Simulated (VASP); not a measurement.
# A single sheet of Te2W in VASP, part 2 of 2

How does a single sheet of Te2W behave as a surface?

VASP 6.6.1; LDA, no spin polarisation; plane waves and PAW (Te, W).

So far. Step 2 (Surface relaxation): The run ended after 3 ionic steps, 0.014 eV below its first step, once the forces on the free atoms met EDIFFG = -0.03.

## 3. Potential and states of the slab

A static run writes the electrostatic potential without exchange and correlation (LVHAR), which is flat in the vacuum and gives the level to count from. The dipole correction cancels the field that unlike faces would set up across the vacuum.

Contents of INCAR:

```
SYSTEM = Te2W
PREC = Normal
ENCUT = 300
EDIFF = 1E-06
NELM = 120
ISMEAR = 0
SIGMA = 0.05
LREAL = .FALSE.
ALGO = Fast
GGA = CA
NBANDS = 22
LASPH = .TRUE.
LORBIT = 11
LWAVE = .FALSE.
LCHARG = .TRUE.
IDIPOL = 3
LDIPOL = .TRUE.
DIPOL = 0.5 0.5 0.5
LVHAR = .TRUE.
LVACPOTAV = .TRUE.
LELF = .TRUE.
NEDOS = 1500
```

Contents of POSCAR:

```
Te2W
1.0
    3.5618964630      0.0000000000      0.0000000000
   -1.7809482310      3.0846928220      0.0000000000
    0.0000000000      0.0000000000     18.5910695801
Te W
2 1
Direct
    0.3333333330      0.6666666670      0.5949399717
    0.3333333330      0.6666666670      0.4051338335
    0.0000000000      0.0000000000      0.4999748798
```

Contents of KPOINTS:

```
Automatic mesh
0
Gamma
9 9 1
0 0 0
```

Contents of KPOINTS_OPT:

```
Line mode
14
Line-mode
Reciprocal
  0.00000000   0.00000000   0.00000000 GAMMA
  0.50000000   0.00000000   0.00000000 M

  0.50000000   0.00000000   0.00000000 M
  0.33333333   0.33333333   0.00000000 K

  0.33333333   0.33333333   0.00000000 K
  0.00000000   0.00000000   0.00000000 GAMMA
```

The projector-augmented-wave data sets are Te and W (LDA family, release 64).

Started as:

```console
> mpirun -np 2 vasp_std
```

The log of the run:

```text
[banner, memory and clock lines left out]
running    2 mpi-ranks, on    1 nodes
 distrk:  each k-point on    2 cores,    1 groups
 distr:  one band on    1 cores,    2 groups

 POSCAR found type information on POSCAR TeW
 POSCAR found :  2 types and       3 ions
 LDA part: xc-table for (Slater(with rela. corr.)+CA(PZ))
 , standard interpolation
 POSCAR, INCAR and KPOINTS ok, starting setup
 FFT: planning ... GRIDC
 FFT: planning ... GRID_SOFT
 FFT: planning ... GRID
 WAVECAR not read
 entering main loop
       N       E                     dE             d eps       ncg     rms          rms(c)
DAV:   1     0.688091275354E+02    0.68809E+02   -0.43284E+03   528   0.393E+02
DAV:   2    -0.152995578964E+02   -0.84109E+02   -0.78886E+02   754   0.101E+02
DAV:   3    -0.224641238192E+02   -0.71646E+01   -0.70692E+01   706   0.319E+01
DAV:   4    -0.226573088442E+02   -0.19319E+00   -0.19313E+00   718   0.594E+00
DAV:   5    -0.226591983618E+02   -0.18895E-02   -0.18895E-02   788   0.551E-01    0.207E+01
RMM:   6    -0.220953799072E+02    0.56382E+00   -0.96030E-01   566   0.342E+00    0.944E+00
RMM:   7    -0.219559900893E+02    0.13939E+00   -0.29754E-01   631   0.205E+00    0.387E+00
RMM:   8    -0.218870834080E+02    0.68907E-01   -0.15910E-01   615   0.153E+00    0.369E-01
RMM:   9    -0.218857888600E+02    0.12945E-02   -0.15560E-02   669   0.701E-01    0.529E-01
RMM:  10    -0.218860232227E+02   -0.23436E-03   -0.30128E-03   717   0.237E-01    0.318E-01
RMM:  11    -0.218863342046E+02   -0.31098E-03   -0.11233E-03   653   0.144E-01    0.149E-01
RMM:  12    -0.218862976359E+02    0.36569E-04   -0.17957E-04   675   0.674E-02    0.578E-02
RMM:  13    -0.218864276859E+02   -0.13005E-03   -0.11075E-04   678   0.408E-02    0.426E-02
RMM:  14    -0.218867094018E+02   -0.28172E-03   -0.14369E-04   736   0.336E-02    0.777E-02
RMM:  15    -0.218867123175E+02   -0.29157E-05   -0.11542E-05   727   0.151E-02    0.515E-02
RMM:  16    -0.218867407172E+02   -0.28400E-04   -0.34104E-05   710   0.212E-02    0.165E-02
RMM:  17    -0.218867743815E+02   -0.33664E-04   -0.39818E-06   683   0.878E-03    0.210E-02
RMM:  18    -0.218867879125E+02   -0.13531E-04   -0.14320E-06   624   0.425E-03    0.357E-03
RMM:  19    -0.218868052547E+02   -0.17342E-04   -0.10948E-06   632   0.344E-03    0.466E-03
RMM:  20    -0.218868181524E+02   -0.12898E-04   -0.35121E-07   593   0.203E-03    0.787E-04
RMM:  21    -0.218868239991E+02   -0.58467E-05   -0.11765E-07   536   0.105E-03    0.806E-04
RMM:  22    -0.218868256704E+02   -0.16713E-05   -0.17773E-08   473   0.704E-04    0.555E-04
RMM:  23    -0.218868259857E+02   -0.31530E-06   -0.60646E-09   441   0.659E-04
|                                                                             |
|           W    W    AA    RRRRR   N    N  II  N    N   GGGG   !!!           |
|           W    W   A  A   R    R  NN   N  II  NN   N  G    G  !!!           |
|           W    W  A    A  R    R  N N  N  II  N N  N  G       !!!           |
|           W WW W  AAAAAA  RRRRR   N  N N  II  N  N N  G  GGG   !            |
|           WW  WW  A    A  R   R   N   NN  II  N   NN  G    G                |
|           W    W  A    A  R    R  N    N  II  N    N   GGGG   !!!           |
|                                                                             |
|     Did not find any points to average over, which means that no vacuum     |
|     field-free region was found. Please increase the size of  your cell     |
|     in the dimension of the dipole correction to obtain accurate            |
|     workfunction values.                                                    |
|                                                                             |

   1 F= -.21886826E+02 E0= -.21886826E+02  d E =-.138342E-10
 Start KPOINTS_OPT (optional k-point list driver)
k-point batch [1-12\42]
       N       E                     dE             ncg
DAV:   1    -0.118068248347E+02   -0.19901E+04      528
DAV:   3    -0.109384070346E+04   -0.93826E+02      700
DAV:   4    -0.109638423864E+04   -0.25435E+01      734
DAV:   5    -0.109641295388E+04   -0.28715E-01      750
DAV:   6    -0.109641380492E+04   -0.85104E-03      716
DAV:   7    -0.109641381944E+04   -0.14519E-04      782
DAV:   8    -0.109641381976E+04   -0.32602E-06      504
[...]
k-point batch [37-42\42]
       N       E                     dE             ncg
DAV:   1     0.222330076651E+04   -0.24990E+03      264
DAV:   2     0.174718422294E+04   -0.47612E+03      344
DAV:   3     0.169994383677E+04   -0.47240E+02      352
DAV:   4     0.169865050614E+04   -0.12933E+01      366
DAV:   5     0.169863277020E+04   -0.17736E-01      364
DAV:   6     0.169863211657E+04   -0.65363E-03      368
DAV:   7     0.169863210566E+04   -0.10906E-04      364
DAV:   8     0.169863210515E+04   -0.50728E-06      302
```

Wall time 31 s (2 MPI ranks of AMD EPYC 7R43, shared host); peak memory 0.23 GiB; 60 s of CPU time.

From OUTCAR (step 3):

```text
The static configuration has the point symmetry C_3v.

 Found     12 irreducible k-points:

   k-points           NKPTS =     12   k-points in BZ     NKDIM =     12   number of bands    NBANDS=     22

   NELECT =      18.0000    total number of electrons

 dipolmoment           0.000000      0.000000     -0.000188 electrons x Angstroem

 E-fermi :  -0.4595

 k-point     1 :       0.0000    0.0000    0.0000
  band No.  band energies     occupation
    ...
      5      -2.6368      2.00000
      6      -2.3910      2.00000
      7      -1.6650      2.00000
      8      -1.6650      2.00000
      9      -1.0131      2.00000
     10       2.4596      0.00000
     11       2.4596      0.00000
     12       2.7892      0.00000
     13       2.7892      0.00000
     14       3.5129      0.00000
    ...

 k-point     2 :       0.1111    0.0000    0.0000
  band No.  band energies     occupation
    ...
      5      -2.7648      2.00000
      6      -2.4908      2.00000
      7      -1.9086      2.00000
      8      -1.5277      2.00000
      9      -1.0604      2.00000
     10       1.9363      0.00000
     11       1.9436      0.00000
     12       2.4452      0.00000
     13       2.6717      0.00000
     14       3.8829      0.00000
    ...

  Total       -2.0139841     -2.0139841     -0.0267557     -0.0000000      0.0000000      0.0000000
  in kB      -15.7967964    -15.7967964     -0.2098598     -0.0000000      0.0000000      0.0000000
  external PRESSURE =     -10.6011509 kB  Pullay stress =       0.0000000 kB

 POSITION                                       TOTAL-FORCE (eV/Angst)
 -----------------------------------------------------------------------------------
     -0.00000      2.05646     11.06057        -0.000000      0.000000      0.001894
     -0.00000      2.05646      7.53187         0.000000      0.000000     -0.029378
      0.00000      0.00000      9.29507         0.000000     -0.000000      0.027484
 -----------------------------------------------------------------------------------
    total drift:                                0.000003     -0.000002      0.000027

  FREE ENERGIE OF THE ION-ELECTRON SYSTEM (eV)
  ---------------------------------------------------
  free  energy   TOTEN  =       -21.8868259857 eV

  energy  without entropy=      -21.8868259857  energy(sigma->0) =      -21.88682599

 vacuum level on the upper side and lower side of the slab         4.433         4.436

 total charge
# of ion       s       p       d       tot
------------------------------------------
    1        1.385   2.010   0.070   3.466
    2        1.385   2.011   0.071   3.467
    3        0.518   0.522   4.249   5.289
--------------------------------------------------
tot          3.289   4.543   4.390  12.222

[... 6 parts as in an earlier step ...]

[... 6 further parts left out ...]
```

Within 0.02 Å the cell has space group P-6m2; at a tight tolerance a small distortion makes it P3m1.

Numbers from this step:

| Property | Result |
| --- | --- |
| electronic cycles | 23 |
| Fermi energy | -0.4595 eV |
| least gap on mesh and path | 0.9548 eV |
| least direct gap on mesh and path | 0.9548 eV |
| dipole moment | 0, 0, -1.88e-4 e·Å |
| vacuum levels | 4.433, 4.436 eV |
| ionisation potentials of the upper and lower face | 5.103, 5.106 eV |
| electron affinities of the upper and lower face | 4.148, 4.151 eV |

The electronic bands at the labelled points (eV, zero at the valence-band top; v1 is the highest filled band, c1 the lowest empty one):

```csv
point,v4,v3,v2,v1,c1,c2,c3,c4
Γ,-1.72,-0.99,-0.99,-0.34,3.13,3.13,3.46,3.46
0.54 of the way,-1.97,-1.24,-1.22,-0.89,1.71,2.20,2.58,3.87
M,-2.53,-1.59,-0.88,-0.57,1.66,2.00,3.03,3.57
0.54 of the way,-2.89,-2.54,-1.59,-0.29,1.45,2.33,2.73,3.81
K,-3.14,-3.06,-1.69,0.00,0.95,2.27,2.90,4.47
0.46 of the way,-2.73,-1.88,-0.94,-0.60,1.43,1.97,2.28,3.90
Γ,-1.72,-0.99,-0.99,-0.34,3.13,3.13,3.46,3.46
```

Of the projections kept (Te, W), the largest for each band there; the rest of the weight can lie on other orbitals:

```csv
point,v4,v3,v2,v1,c1,c2,c3,c4
Γ,Te 0.87,W 0.75,W 0.75,W 0.87,Te 0.69,Te 0.69,Te 0.66,Te 0.66
M,W 0.63,Te 0.60,W 0.75,Te 0.74,W 0.95,W 0.97,W 0.68,W 0.56
K,Te 0.62,Te 0.80,Te 0.53,W 0.86,W 0.97,W 0.76,W 0.85,W 0.63
Γ,Te 0.87,W 0.75,W 0.75,W 0.87,Te 0.69,Te 0.69,Te 0.66,Te 0.66
```

The density of states has structure finer than the step of the table below, so its rows give means over 0.5 eV, whole bins alone (the curve runs from -12.0 to 8.84 eV). Peaks (eV: height): total 2.45: 7.01, 6.07: 9.04, 7.54: 7.04, 8.32: 11.4; Te s -11.28: 2.25, -10.85: 2.25, -10.68: 2.86, -10.42: 2.20; Te p -2.99: 1.64, -2.48: 1.79, -1.61: 2.13, -1.01: 1.69; Te d 6.07: 0.762, 7.02: 0.482, 7.54: 0.986, 8.32: 0.921; W s -5.24: 0.754, -3.94: 0.469, 4.35: 0.772, 6.07: 0.481.

Means over bins of 0.086 eV. The density of states by energy, zero at the valence-band top; means over each step; values in states/eV/cell:

```csv
energy (eV),total,Te s,Te p,Te d,W s,W p,W d
-11.5,1.66,1.03,0.0183,9.3e-4,0.0417,0.0562,0.0333
-11.0,2.52,1.62,0.0291,0.00164,0.0366,0.0802,0.103
-10.5,2.16,1.47,0.0127,9.1e-4,6.0e-4,0.0207,0.178
-10.0,0.0164,0.0114,6.9e-5,0,0,5.2e-6,0.00161
-9.5,0,0,0,0,0,0,0
-9.0,0,0,0,0,0,0,0
-8.5,0,0,0,0,0,0,0
-8.0,0,0,0,0,0,0,0
-7.5,0,0,0,0,0,0,0
-7.0,0,0,0,0,0,0,0
-6.5,0,0,0,0,0,0,0
-6.0,0.262,0.00362,0.0762,0.00124,0.0392,0.00574,0.0181
-5.5,1.24,0.0300,0.346,0.00827,0.174,0.0230,0.121
-5.0,1.78,0.0502,0.490,0.0147,0.205,0.0329,0.250
-4.5,2.28,0.0292,0.714,0.0130,0.0336,0.0685,0.470
-4.0,1.89,0.0900,0.562,0.0127,0.120,0.0646,0.281
-3.5,2.87,0.113,0.838,0.0282,0.0951,0.0910,0.657
-3.0,2.46,0.0464,0.796,0.0247,0.0348,0.115,0.539
-2.5,2.65,0.0112,0.746,0.0332,0.0105,0.0363,1.09
-2.0,1.98,0.0123,0.528,0.0293,0.0213,0.0611,0.755
-1.5,3.98,0.0618,1.31,0.0320,0.0166,0.133,1.20
-1.0,2.82,0.0281,0.873,0.0351,0.0132,0.151,0.807
-0.5,3.42,0.0196,0.624,0.0427,0.0328,0.0765,1.77
0.0,0.311,2.5e-4,0.0363,0.00236,0.00339,0.00217,0.194
0.5,3.6e-5,0,0,0,3.0e-6,0,2.7e-5
1.0,0.106,0,0.00173,0.00146,0.0103,4.9e-5,0.0772
1.5,2.85,0.0143,0.228,0.0495,0.0679,0.0283,1.87
2.0,3.41,0.0335,0.369,0.0535,0.0718,0.0381,2.16
2.5,3.58,0.1000,0.595,0.133,0.0190,0.0551,1.63
3.0,1.57,0.0420,0.328,0.0663,0.0158,0.0354,0.598
3.5,1.90,0.0248,0.439,0.108,0.142,0.0245,0.485
4.0,2.89,0.0643,0.636,0.0994,0.0282,0.0122,1.16
4.5,2.01,0.0381,0.187,0.142,0.276,0.0651,0.338
5.0,1.24,0.0230,0.0540,0.0487,0.0720,0.0366,0.0550
5.5,1.80,0.0333,0.101,0.0614,0.0868,0.0358,0.0595
6.0,3.31,0.0387,0.200,0.278,0.181,0.183,0.135
6.5,2.66,0.0828,0.151,0.185,0.0513,0.0767,0.101
7.0,3.31,0.0537,0.153,0.232,0.0643,0.151,0.188
7.5,4.48,0.0689,0.234,0.530,0.0490,0.179,0.158
8.0,3.22,0.0497,0.129,0.337,0.0622,0.149,0.160
8.5,4.91,0.0804,0.216,0.432,0.0132,0.161,0.265
```

Zero at the Fermi level. The planar average of the electrostatic potential by height:

```csv
height (Å),planar average of the electrostatic potential (eV)
0,4.89
1,4.90
2,4.90
3,4.90
4,4.89
5,4.84
6,3.97
7,-9.95
8,-12.7
9,-6.48
10,-4.58
11,-18.1
12,0.0505
13,4.60
14,4.88
15,4.89
16,4.89
17,4.89
18,4.89
```

Density of states in the PAW spheres, an atom over height of the layer and energy from the Fermi level.

Values in states/eV, 22 rows by 3 columns, each cell a mean:
```
0.00 0.00 0.00
0.00 0.04 0.00
0.09 0.75 0.09
0.39 1.89 0.39
0.49 1.03 0.49
0.59 1.05 0.60
0.60 1.52 0.60
0.18 0.52 0.18
0.44 1.25 0.44
0.51 0.85 0.51
0.35 0.64 0.35
0.50 0.79 0.50
0.27 0.38 0.27
0.41 0.62 0.41
0.32 0.54 0.32
0.29 0.48 0.29
0.12 0.18 0.12
0.00 0.01 0.00
0.00 0.00 0.00
0.00 0.00 0.00
0.00 0.00 0.00
0.00 0.00 0.00
```
Columns: height of the layer (Å) from 7.5 to 11.1; rows upwards: energy from the Fermi level (eV) from -7.9 to 0.5.

ELF in the ca plane at fractional y = 0.667, with atoms of Te within 0.2 Å of it. It is the smooth field of the valence electrons, not physical close to the nuclei.

Ten even steps from '0' (0.00) to '9' (0.94), each cell a mean:
```
00000000000000012343222234432100000000000000
00000000000000012333212123321000000000000000
00000000000002467777532367777531000000000000
00000000000136899888742578899975200000000000
00000000000258999767632576689997312000000000
00000000001258999767632576689997310000000000
00000000000136899888742578899985200000000000
00000000000013578887532467887642000000000000
```
Columns run along c (18.6 Å), rows up along a (3.6 Å). Atoms in or near the plane, at fractional coordinates: Te at (0.59, 0.33), Te at (0.41, 0.33).

Electrostatic potential energy in the ca plane at fractional y = 0.667, with atoms of Te within 0.2 Å of it. With pseudopotentials it is smooth inside the atoms' cores, unlike the true potential.

Ten even steps from '0' (-79 eV) to '9' (4 eV), each cell a mean:
```
99999999999999999999988899999999999999999999
99999999999999999999988899999999999999999999
99999999999999999889988998889999999999999999
99999999999999996326899974248999999999999999
99999999999999982001799840006999999999999999
99999999999999982001799840005999999999999999
99999999999999995115899972137999999999999999
99999999999999998778999998789999999999999999
```
Columns run along c (18.6 Å; values clipped at the 3rd and 97th percentile), rows up along a (3.6 Å). Atoms in or near the plane, at fractional coordinates: Te at (0.59, 0.33), Te at (0.41, 0.33).

Valence density in the ca plane at fractional y = 0.667, with atoms of Te within 0.2 Å of it. It is the smooth field of the valence electrons, not physical close to the nuclei.

Values in e/Å³, 5 rows by 16 columns, each cell a mean:
```
0.00 0.00 0.00 0.00 0.00 0.04 0.16 0.25 0.27 0.18 0.06 0.01 0.00 0.00 0.00 0.00
0.00 0.00 0.00 0.00 0.00 0.08 0.30 0.29 0.28 0.32 0.12 0.01 0.00 0.00 0.00 0.00
0.00 0.00 0.00 0.00 0.01 0.25 0.32 0.37 0.32 0.32 0.33 0.02 0.00 0.00 0.00 0.00
0.00 0.00 0.00 0.00 0.01 0.30 0.10 0.36 0.33 0.10 0.36 0.02 0.00 0.00 0.00 0.00
0.00 0.00 0.00 0.00 0.01 0.15 0.43 0.34 0.30 0.44 0.21 0.01 0.00 0.00 0.00 0.00
```
Columns run along c (18.6 Å), rows up along a (3.6 Å). Atoms in or near the plane, at fractional coordinates: Te at (0.59, 0.33), Te at (0.41, 0.33).

The map of layer states is cut here 0.5 eV above the Fermi level, so it leaves out the states above that.

The vacuum level lies 5.10 eV above the highest filled level at the upper face; both faces agree, as the slab has next to no dipole.

The program found no field-free point at its default tolerance, but its printed level agrees with the flat part of the planar average.

## 4. Putting the energies together

This step: slab, LDA; plane waves and PAW (VASP 6.6.1).

Derived from the runs above.

This step gave:

| Property | Result |
| --- | --- |
| ionisation potential at the upper face | 5.103 eV |

## 5. Results

* ionisation potential of the slab: 5.10 eV

What this shows: The ionisation potential is 5.10 eV at both faces. The atom that ends on top (Te) moved inwards by 0.03 Å, counted from the mean of all atoms. Semilocal band edges put the ionisation potential too low and the gap too small. Spin-orbit coupling is left out, which matters for the heavy elements here. The cell in the plane was kept as given and was not relaxed here. The slab has a gap, so the level below the vacuum is counted from the highest filled level.

[Lines on the potential files, build, host, timing and source positions are cut from VASP's logs without a mark.]

[Logs are printed without paths, hosts, clocks, repeated set-up lines and the standing remarks that a program may print on its own settings, such as how far it seeks lower states.]

[Hosts, paths, dates, database ids (printed as entryN), source tags and the programs' standing remarks are cut or masked in the printed files.]

[In band tables of VASP the shares of atoms and orbitals are scaled to a sum of 1 inside the atoms' spheres.]

[Runs that stopped without an error message from VASP are left out.]
